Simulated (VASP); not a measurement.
# Te2Mo with AM05: from relaxation to properties, part 2 of 8

What structure and properties does AM05 give Te2Mo, and how near are they to the measured ones? The start is a cell from a database of measured crystal structures.

VASP 6.6.1; AM05, no spin polarisation; plane waves and PAW (Te, Mo_sv).

Still holding for the runs below: This run has no spin polarisation, although Mo can carry a moment. The k-mesh is coarse for a metal. The bonds form layers, held to each other by dispersion, which AM05 lacks, so the spacing between them is unreliable.

So far: Starting point; Full relaxation (AM05).

## 2. Full relaxation (AM05) (continued)

The steps of the relaxation (22 of 33):

| step | energy less that of the first step (eV) | largest force (eV/Å) | pressure (GPa) | volume (Å³) |
| --- | --- | --- | --- | --- |
| 1 | 0.0000 | 0.2927 | -1.76 | 303.64 |
| 3 | -0.0343 | 0.1389 | 0.09 | 298.89 |
| 4 | -0.0410 | 0.1163 | 0.07 | 298.94 |
| 6 | -0.0452 | 0.1006 | 0.06 | 299.00 |
| 7 | -0.0480 | 0.0640 | 0.06 | 299.46 |
| 9 | -0.0503 | 0.0661 | 0.02 | 300.33 |
| 10 | -0.0507 | 0.0735 | -0.01 | 300.93 |
| 12 | -0.0539 | 0.1046 | 0.18 | 302.63 |
| 13 | -0.0550 | 0.1023 | 0.11 | 303.11 |
| 15 | -0.0597 | 0.1395 | -0.37 | 307.43 |
| 16 | -0.0612 | 0.1216 | -0.30 | 307.75 |
| 18 | -0.0633 | 0.0638 | -0.03 | 308.77 |
| 19 | -0.0640 | 0.0566 | 0.01 | 308.76 |
| 21 | -0.0645 | 0.0793 | 0.28 | 308.65 |
| 22 | -0.0649 | 0.0548 | 0.17 | 308.69 |
| 24 | -0.0658 | 0.0628 | -0.08 | 309.72 |
| 25 | -0.0663 | 0.0352 | -0.06 | 309.82 |
| 27 | -0.0669 | 0.0175 | 0.01 | 309.93 |
| 28 | -0.0670 | 0.0136 | 0.05 | 309.82 |
| 30 | -0.0671 | 0.0167 | -0.01 | 310.00 |
| 31 | -0.0671 | 0.0138 | -0.01 | 310.05 |
| 33 | -0.0672 | 0.0085 | 0.00 | 310.22 |

| cell as run | before | after | change |
| --- | --- | --- | --- |
| a (Å) | 6.330 | 6.317 | -0.2 % |
| b (Å) | 3.469 | 3.396 | -2.1 % |
| c (Å) | 13.860 | 14.481 | +4.5 % |
| β (°) | 93.92 | 93.05 | -0.9 % |
| volume (Å³/atom) | 25.30 | 25.85 | +2.2 % |

The atoms that moved most (Å, as changes of fractional coordinates times the final cell):

| atom | dx | dy | dz | length |
| --- | --- | --- | --- | --- |
| Te1 | 0.023 | 0.000 | 0.096 | 0.099 |
| Te2 | -0.023 | 0.000 | -0.096 | 0.099 |
| Te5 | -0.008 | 0.000 | -0.097 | 0.097 |
| Te6 | 0.008 | 0.000 | 0.097 | 0.097 |
| Te4 | 0.048 | 0.000 | 0.059 | 0.076 |
| Te3 | -0.048 | 0.000 | -0.059 | 0.076 |
| Te8 | 0.009 | 0.000 | -0.058 | 0.058 |
| Te7 | -0.009 | 0.000 | 0.058 | 0.058 |

Final coordinates:

```
Te Mo
1.0
     6.31655    0.00000    0.03875
     0.00000    3.39626    0.00000
    -0.85959    0.00000   14.45522
Te Mo
8 4
Direct
  0.56136 0.75000 0.35822
  0.43864 0.25000 0.64178
  0.58067 0.25000 0.10046
  0.41933 0.75000 0.89954
  0.09486 0.75000 0.14192
  0.90514 0.25000 0.85808
  0.05544 0.25000 0.39950
  0.94456 0.75000 0.60050
  0.31871 0.75000 0.50588
  0.68129 0.25000 0.49412
  0.18254 0.25000 0.00616
  0.81746 0.75000 0.99384
```

Numbers from this step:

| Item | Value |
| --- | --- |
| electrons | 104 |
| bands | 64 |
| irreducible k-points | 30 |
| symmetry operations | 4 |
| free energy (TOTEN) | -75.2494 eV |
| energy at zero smearing | -75.2477 eV |
| Fermi energy | 7.806 eV |
| pressure | -0.003962 GPa |
| metallic | yes |
| SCF cycles over all ionic steps | 286 |

It ends with a largest force of 0.008 eV/Å and a pressure of 0.00 GPa. The volume lies +2.2 % from that of the database's start.

## 3. Second relaxation

The basis stayed that of the start cell while the cell moved. A rerun from the cell reached resets it; the error of the finite cutoff stays.

Contents of INCAR:

```
SYSTEM = Te2Mo
PREC = Accurate
ENCUT = 400
EDIFF = 1E-06
NELM = 100
ISMEAR = 0
SIGMA = 0.05
LREAL = .FALSE.
ALGO = Normal
GGA = AM
NBANDS = 64
LASPH = .TRUE.
LORBIT = 11
LWAVE = .FALSE.
LCHARG = .FALSE.
KPAR = 8
IBRION = 2
NSW = 60
ISIF = 3
EDIFFG = -0.01
```

Contents of POSCAR:

```
Te2Mo
1.0
    6.3165489331      0.0000000000      0.0387544946
    0.0000000000      3.3962642336      0.0000000000
   -0.8595933702      0.0000000000     14.4552206704
Te Mo
8 4
Direct
    0.5613602448      0.7500000000      0.3582216555
    0.4386397552      0.2500000000      0.6417783445
    0.5806705869      0.2500000000      0.1004590308
    0.4193294131      0.7500000000      0.8995409692
    0.0948600256      0.7500000000      0.1419163966
    0.9051399744      0.2500000000      0.8580836034
    0.0554386867      0.2500000000      0.3994976561
    0.9445613133      0.7500000000      0.6005023439
    0.3187128387      0.7500000000      0.5058837611
    0.6812871613      0.2500000000      0.4941162389
    0.1825428658      0.2500000000      0.0061589239
    0.8174571342      0.7500000000      0.9938410761
```

Contents of KPOINTS:

```
Automatic mesh
0
Gamma
4 8 2
0 0 0
```

PAW data sets: Te and Mo_sv (PBE family, release 64).

On the command line:

```console
> mpirun -np 8 vasp_std
```

Log:

```text
[banner, memory and clock lines left out]
running    8 mpi-ranks, on    1 nodes
 distrk:  each k-point on    1 cores,    8 groups
 distr:  one band on    1 cores,    1 groups

 POSCAR found type information on POSCAR TeMo
 POSCAR found :  2 types and      12 ions
 [... a notice as in an earlier step ...]

 [... a notice as in an earlier step ...]

 LDA part: xc-table for (Slater+PW92), standard interpolation
 POSCAR, INCAR and KPOINTS ok, starting setup
 FFT: planning ... GRIDC
 FFT: planning ... GRID_SOFT
 FFT: planning ... GRID
 WAVECAR not read
 entering main loop
       N       E                     dE             d eps       ncg     rms          rms(c)
DAV:   1     0.719998248661E+03    0.72000E+03   -0.47271E+04  4680   0.118E+03
DAV:   2    -0.274654387824E+02   -0.74746E+03   -0.72523E+03  4784   0.307E+02
DAV:   3    -0.762513878472E+02   -0.48786E+02   -0.47528E+02  4616   0.671E+01
DAV:   4    -0.780444519049E+02   -0.17931E+01   -0.17756E+01  4856   0.119E+01
DAV:   5    -0.781098176094E+02   -0.65366E-01   -0.65296E-01  4816   0.233E+00    0.334E+01
DAV:   6    -0.760295578210E+02    0.20803E+01   -0.85012E+00  4440   0.120E+01    0.120E+01
DAV:   7    -0.759030112764E+02    0.12655E+00   -0.61844E+00  4504   0.820E+00    0.709E+00
DAV:   8    -0.752613897597E+02    0.64162E+00   -0.21521E+00  4408   0.560E+00    0.474E+00
DAV:   9    -0.752785143091E+02   -0.17125E-01   -0.38695E-01  4872   0.191E+00    0.276E+00
DAV:  10    -0.752712437564E+02    0.72706E-02   -0.12857E-01  4520   0.139E+00    0.169E+00
DAV:  11    -0.752684847146E+02    0.27590E-02   -0.15792E-01  4848   0.115E+00    0.132E+00
DAV:  12    -0.752626758452E+02    0.58089E-02   -0.33727E-02  4752   0.517E-01    0.859E-01
DAV:  13    -0.752623701776E+02    0.30567E-03   -0.22778E-03  4392   0.156E-01    0.574E-01
DAV:  14    -0.752620273627E+02    0.34281E-03   -0.64451E-04  4552   0.969E-02    0.391E-01
DAV:  15    -0.752619128449E+02    0.11452E-03   -0.33968E-04  4736   0.621E-02    0.220E-01
DAV:  16    -0.752618898536E+02    0.22991E-04   -0.53158E-05  5200   0.226E-02    0.158E-01
DAV:  17    -0.752618775863E+02    0.12267E-04   -0.21959E-05  4616   0.167E-02    0.906E-02
DAV:  18    -0.752618699180E+02    0.76683E-05   -0.22220E-05  5096   0.160E-02    0.413E-02
DAV:  19    -0.752618682524E+02    0.16656E-05   -0.56971E-06  3616   0.824E-03    0.905E-03
DAV:  20    -0.752618678862E+02    0.36621E-06   -0.10168E-06  2384   0.348E-03
   1 F= -.75261868E+02 E0= -.75260201E+02  d E =-.752619E+02
 curvature:   0.00 expect dE= 0.000E+00 dE for cont linesearch  0.000E+00
 trial: gam= 0.00000 g(F)=  0.255E-04 g(S)=  0.176E-03 ort = 0.000E+00 (trialstep = 0.100E+01)
 search vector abs. value=  0.202E-03
 bond charge predicted
       N       E                     dE             d eps       ncg     rms          rms(c)
DAV:   1    -0.752628825197E+02   -0.10143E-02   -0.29609E-02  3912   0.838E-01    0.216E-01
DAV:   2    -0.752624315178E+02    0.45100E-03   -0.55718E-03  4512   0.305E-01    0.182E-01
DAV:   3    -0.752620436418E+02    0.38788E-03   -0.13387E-03  4320   0.128E-01    0.561E-02
DAV:   4    -0.752620129235E+02    0.30718E-04   -0.32704E-04  4800   0.603E-02    0.361E-02
DAV:   5    -0.752619913773E+02    0.21546E-04   -0.14797E-04  4624   0.425E-02    0.283E-02
DAV:   6    -0.752619893120E+02    0.20653E-05   -0.28418E-05  4176   0.173E-02    0.206E-02
DAV:   7    -0.752619890619E+02    0.25016E-06   -0.30423E-06  3288   0.577E-03
   2 F= -.75261989E+02 E0= -.75260367E+02  d E =-.121176E-03
[... from here on, the cycles between the ionic steps are left out ...]
   3 F= -.75261941E+02 E0= -.75260359E+02  d E =-.732226E-04
   4 F= -.75261994E+02 E0= -.75260384E+02  d E =-.125728E-03
   5 F= -.75262064E+02 E0= -.75260470E+02  d E =-.700081E-04
   6 F= -.75262099E+02 E0= -.75260535E+02  d E =-.105621E-03
   7 F= -.75262160E+02 E0= -.75260609E+02  d E =-.611002E-04
   8 F= -.75262316E+02 E0= -.75260792E+02  d E =-.216568E-03
   9 F= -.75262501E+02 E0= -.75261018E+02  d E =-.402076E-03
  10 F= -.75262752E+02 E0= -.75261295E+02  d E =-.250661E-03
  11 F= -.75262786E+02 E0= -.75261342E+02  d E =-.284709E-03
  12 F= -.75262942E+02 E0= -.75261507E+02  d E =-.156325E-03
  13 F= -.75262950E+02 E0= -.75261516E+02  d E =-.163952E-03
 curvature:  -1.06 expect dE=-0.128E-03 dE for cont linesearch -0.171E-06
 trial: gam= 0.16028 g(F)=  0.609E-04 g(S)=  0.603E-04 ort = 0.155E-04 (trialstep = 0.564E+00)
 search vector abs. value=  0.164E-03
 bond charge predicted
       N       E                     dE             d eps       ncg     rms          rms(c)
DAV:   1    -0.752630507268E+02   -0.10050E-03   -0.46392E-03  3840   0.324E-01    0.649E-02
DAV:   2    -0.752630258646E+02    0.24862E-04   -0.26412E-04  4296   0.683E-02    0.366E-02
DAV:   3    -0.752630158765E+02    0.99881E-05   -0.35853E-05  4512   0.249E-02    0.136E-02
DAV:   4    -0.752630140504E+02    0.18261E-05   -0.27833E-05  4552   0.189E-02    0.154E-02
DAV:   5    -0.752630122534E+02    0.17969E-05   -0.15365E-05  4024   0.134E-02    0.941E-03
DAV:   6    -0.752630118858E+02    0.36759E-06   -0.25567E-06  2816   0.583E-03
  14 F= -.75263012E+02 E0= -.75261582E+02  d E =-.619142E-04
 trial-energy change:   -0.000062  1 .order   -0.000061   -0.000070   -0.000052
 step:   2.2233(harm=  2.2233)  dis= 0.00186  next Energy=   -75.263087 (dE=-0.137E-03)
 reached required accuracy - stopping structural energy minimisation
```

It took 5.3 min on 8 MPI ranks of Intel Xeon 6975P-C (Granite Rapids), shared host; peak memory 4.5 GiB; 42 min of CPU time.

Parts of OUTCAR (step 3):

```text
  LATTYP: Found a simple monoclinic cell.
 ALAT       =     6.3166678190
 B/A-ratio  =     0.5376670629
 C/A-ratio  =     2.2924676106
 COS(beta)  =    -0.0532355090

 Found     30 irreducible k-points:

   dimension x,y,z NGX =    42 NGY =   24 NGZ =   96
   dimension x,y,z NGXF=    84 NGYF=   48 NGZF=  192

   ENCUT  =  400.0 eV  29.40 Ry    5.42 a.u.  10.30  5.54 23.61*2*pi/ulx,y,z

   NELECT =     104.0000    total number of electrons

 E-fermi :   7.7363

 k-point     1 :       0.0000    0.0000    0.0000
  band No.  band energies     occupation
    ...
     46       7.0575      2.00000
     47       7.2411      2.00000
     48       7.2777      2.00000
     49       7.3395      2.00000
     50       7.5931      1.99995
     51       8.0282      0.00000
     52       8.1639      0.00000
     53       8.2191      0.00000
     54       8.4122      0.00000
     55       8.9490      0.00000
    ...

 k-point     2 :       0.2500    0.0000    0.0000
  band No.  band energies     occupation
    ...
     48       7.1345      2.00000
     49       7.2275      2.00000
     50       7.4802      2.00000
     51       7.6008      1.99987
     52       7.6598      1.96949
     53       7.9434      0.00000
     54       8.0517      0.00000
     55       9.0288      0.00000
     56       9.0631      0.00000
     57       9.1254      0.00000
    ...

  Total        0.0256208     -0.0419000      0.1034560      0.0000000      0.0000000      0.0045679
  in kB        0.1316501     -0.2152993      0.5315996      0.0000000      0.0000000      0.0234715
  external PRESSURE =       0.1493168 kB  Pullay stress =       0.0000000 kB

  energy-cutoff  :      400.00
  volume of cell :      311.80
      direct lattice vectors                 reciprocal lattice vectors
     6.315808996  0.000000000  0.045814064     0.158266234  0.000000000  0.009182636
     0.000000000  3.393032507  0.000000000     0.000000000  0.294721609  0.000000000
    -0.843841748  0.000000000 14.543934657    -0.000498546  0.000000000  0.068728259

 POSITION                                       TOTAL-FORCE (eV/Angst)
 -----------------------------------------------------------------------------------
      3.24629      2.54477      5.24892         0.008694     -0.000000     -0.003846
      2.22568      0.84826      9.34082        -0.008694      0.000000      0.003846
      3.57905      0.84826      1.48225        -0.005368      0.000000     -0.006049
      1.89291      2.54477     13.10749         0.005368     -0.000000      0.006049
      0.47286      2.54477      2.05543         0.004065      0.000000      0.003613
      4.99911      0.84826     12.53432        -0.004065      0.000000     -0.003613
      0.01563      0.84826      5.81770         0.005082      0.000000      0.006756
      5.45634      2.54477      8.77205        -0.005082      0.000000     -0.006756
      1.58457      2.54477      7.37090         0.006252     -0.000000      0.002567
      3.88740      0.84826      7.21885        -0.006252      0.000000     -0.002567
      1.14913      0.84826      0.09698        -0.004142      0.000000     -0.000997
      4.32284      2.54477     14.49277         0.004142      0.000000      0.000997
 -----------------------------------------------------------------------------------
    total drift:                                0.000000      0.000000     -0.000000

  FREE ENERGIE OF THE ION-ELECTRON SYSTEM (eV)
  ---------------------------------------------------
  free  energy   TOTEN  =       -75.2630118858 eV

  energy  without entropy=      -75.2601530596  energy(sigma->0) =      -75.26158247

 total charge
# of ion       s       p       d       tot
------------------------------------------
    1        1.390   1.969   0.064   3.423
    2        1.390   1.969   0.064   3.423
    3        1.383   1.939   0.058   3.381
    4        1.383   1.939   0.058   3.381
    5        1.390   1.968   0.064   3.422
    6        1.390   1.968   0.064   3.422
    7        1.384   1.938   0.058   3.381
    8        1.384   1.938   0.058   3.381
    9        2.281   6.170   4.001  12.452
   10        2.281   6.170   4.001  12.452
   11        2.281   6.170   4.001  12.451
   12        2.281   6.170   4.001  12.451
--------------------------------------------------
tot         20.217  40.308  16.494  77.019

[... 4 parts as in an earlier step ...]

[... 7 further parts left out ...]
```

The steps of the relaxation:

| step | energy less that of the first step (eV) | largest force (eV/Å) | pressure (GPa) | volume (Å³) |
| --- | --- | --- | --- | --- |
| 1 | 0.0000 | 0.0089 | 0.02 | 310.22 |
| 2 | -0.0001 | 0.0226 | -0.02 | 310.35 |
| 3 | -0.0001 | 0.0452 | -0.07 | 310.50 |
| 4 | -0.0001 | 0.0305 | -0.04 | 310.40 |
| 5 | -0.0002 | 0.0278 | 0.00 | 310.36 |
| 6 | -0.0002 | 0.0221 | 0.06 | 310.26 |
| 7 | -0.0003 | 0.0201 | 0.06 | 310.34 |
| 8 | -0.0004 | 0.0160 | 0.06 | 310.58 |
| 9 | -0.0006 | 0.0244 | 0.06 | 311.06 |
| 10 | -0.0009 | 0.0244 | -0.03 | 311.51 |
| 11 | -0.0009 | 0.0250 | -0.07 | 311.74 |
| 12 | -0.0011 | 0.0130 | -0.01 | 311.79 |
| 13 | -0.0011 | 0.0135 | 0.00 | 311.80 |
| 14 | -0.0011 | 0.0095 | 0.01 | 311.80 |

| cell as run | before | after | change |
| --- | --- | --- | --- |
| a (Å) | 6.317 | 6.316 | -0.0 % |
| b (Å) | 3.396 | 3.393 | -0.1 % |
| c (Å) | 14.481 | 14.568 | +0.6 % |
| β (°) | 93.05 | 92.90 | -0.2 % |
| volume (Å³/atom) | 25.85 | 25.98 | +0.5 % |

The atoms that moved most (Å, as changes of fractional coordinates times the final cell):

| atom | dx | dy | dz | length |
| --- | --- | --- | --- | --- |
| Te6 | 0.007 | 0.000 | 0.013 | 0.014 |
| Te5 | -0.007 | 0.000 | -0.013 | 0.014 |
| Te2 | -0.003 | 0.000 | -0.013 | 0.014 |
| Te1 | 0.003 | 0.000 | 0.013 | 0.014 |
| Te4 | 0.004 | 0.000 | 0.005 | 0.006 |
| Te3 | -0.004 | 0.000 | -0.005 | 0.006 |
| Te8 | -0.003 | 0.000 | -0.005 | 0.006 |
| Te7 | 0.003 | 0.000 | 0.005 | 0.006 |

The relaxed structure:

```xyz
12
Lattice="6.3158 0.0000 0.0458 0.0000 3.3930 0.0000 -0.8438 0.0000 14.5439" Properties=species:S:1:pos:R:3 pbc="T T T"
Te    3.2463    2.5448    5.2489
Te    2.2257    0.8483    9.3408
Te    3.5791    0.8483    1.4823
Te    1.8929    2.5448   13.1075
Te    0.4729    2.5448    2.0554
Te    4.9991    0.8483   12.5343
Te    0.0156    0.8483    5.8177
Te    5.4563    2.5448    8.7720
Mo    1.5846    2.5448    7.3709
Mo    3.8874    0.8483    7.2189
Mo    1.1491    0.8483    0.0970
Mo    4.3228    2.5448   14.4928
```

This step gave:

- free energy (TOTEN): -75.2630 eV
- energy at zero smearing: -75.2616 eV
- Fermi energy: 7.736 eV
- pressure: 0.01493 GPa
- SCF cycles over all ionic steps: 110

It ends with a largest force of 0.010 eV/Å and a pressure of 0.01 GPa.

(Continued in part 3 of 8.)

[Lines on the potential files, build, host, timing and source positions are cut from VASP's logs without a mark.]

[Logs are printed without paths, hosts, clocks, repeated set-up lines and the standing remarks that a program may print on its own settings, such as how far it seeks lower states.]

[Hosts, paths, dates, database ids (printed as entryN), source tags and the programs' standing remarks are cut or masked in the printed files.]

[A measured line is paired with the nearest computed mode of its activity, which favours agreement.]

[In band tables of VASP the shares of atoms and orbitals are scaled to a sum of 1 inside the atoms' spheres.]
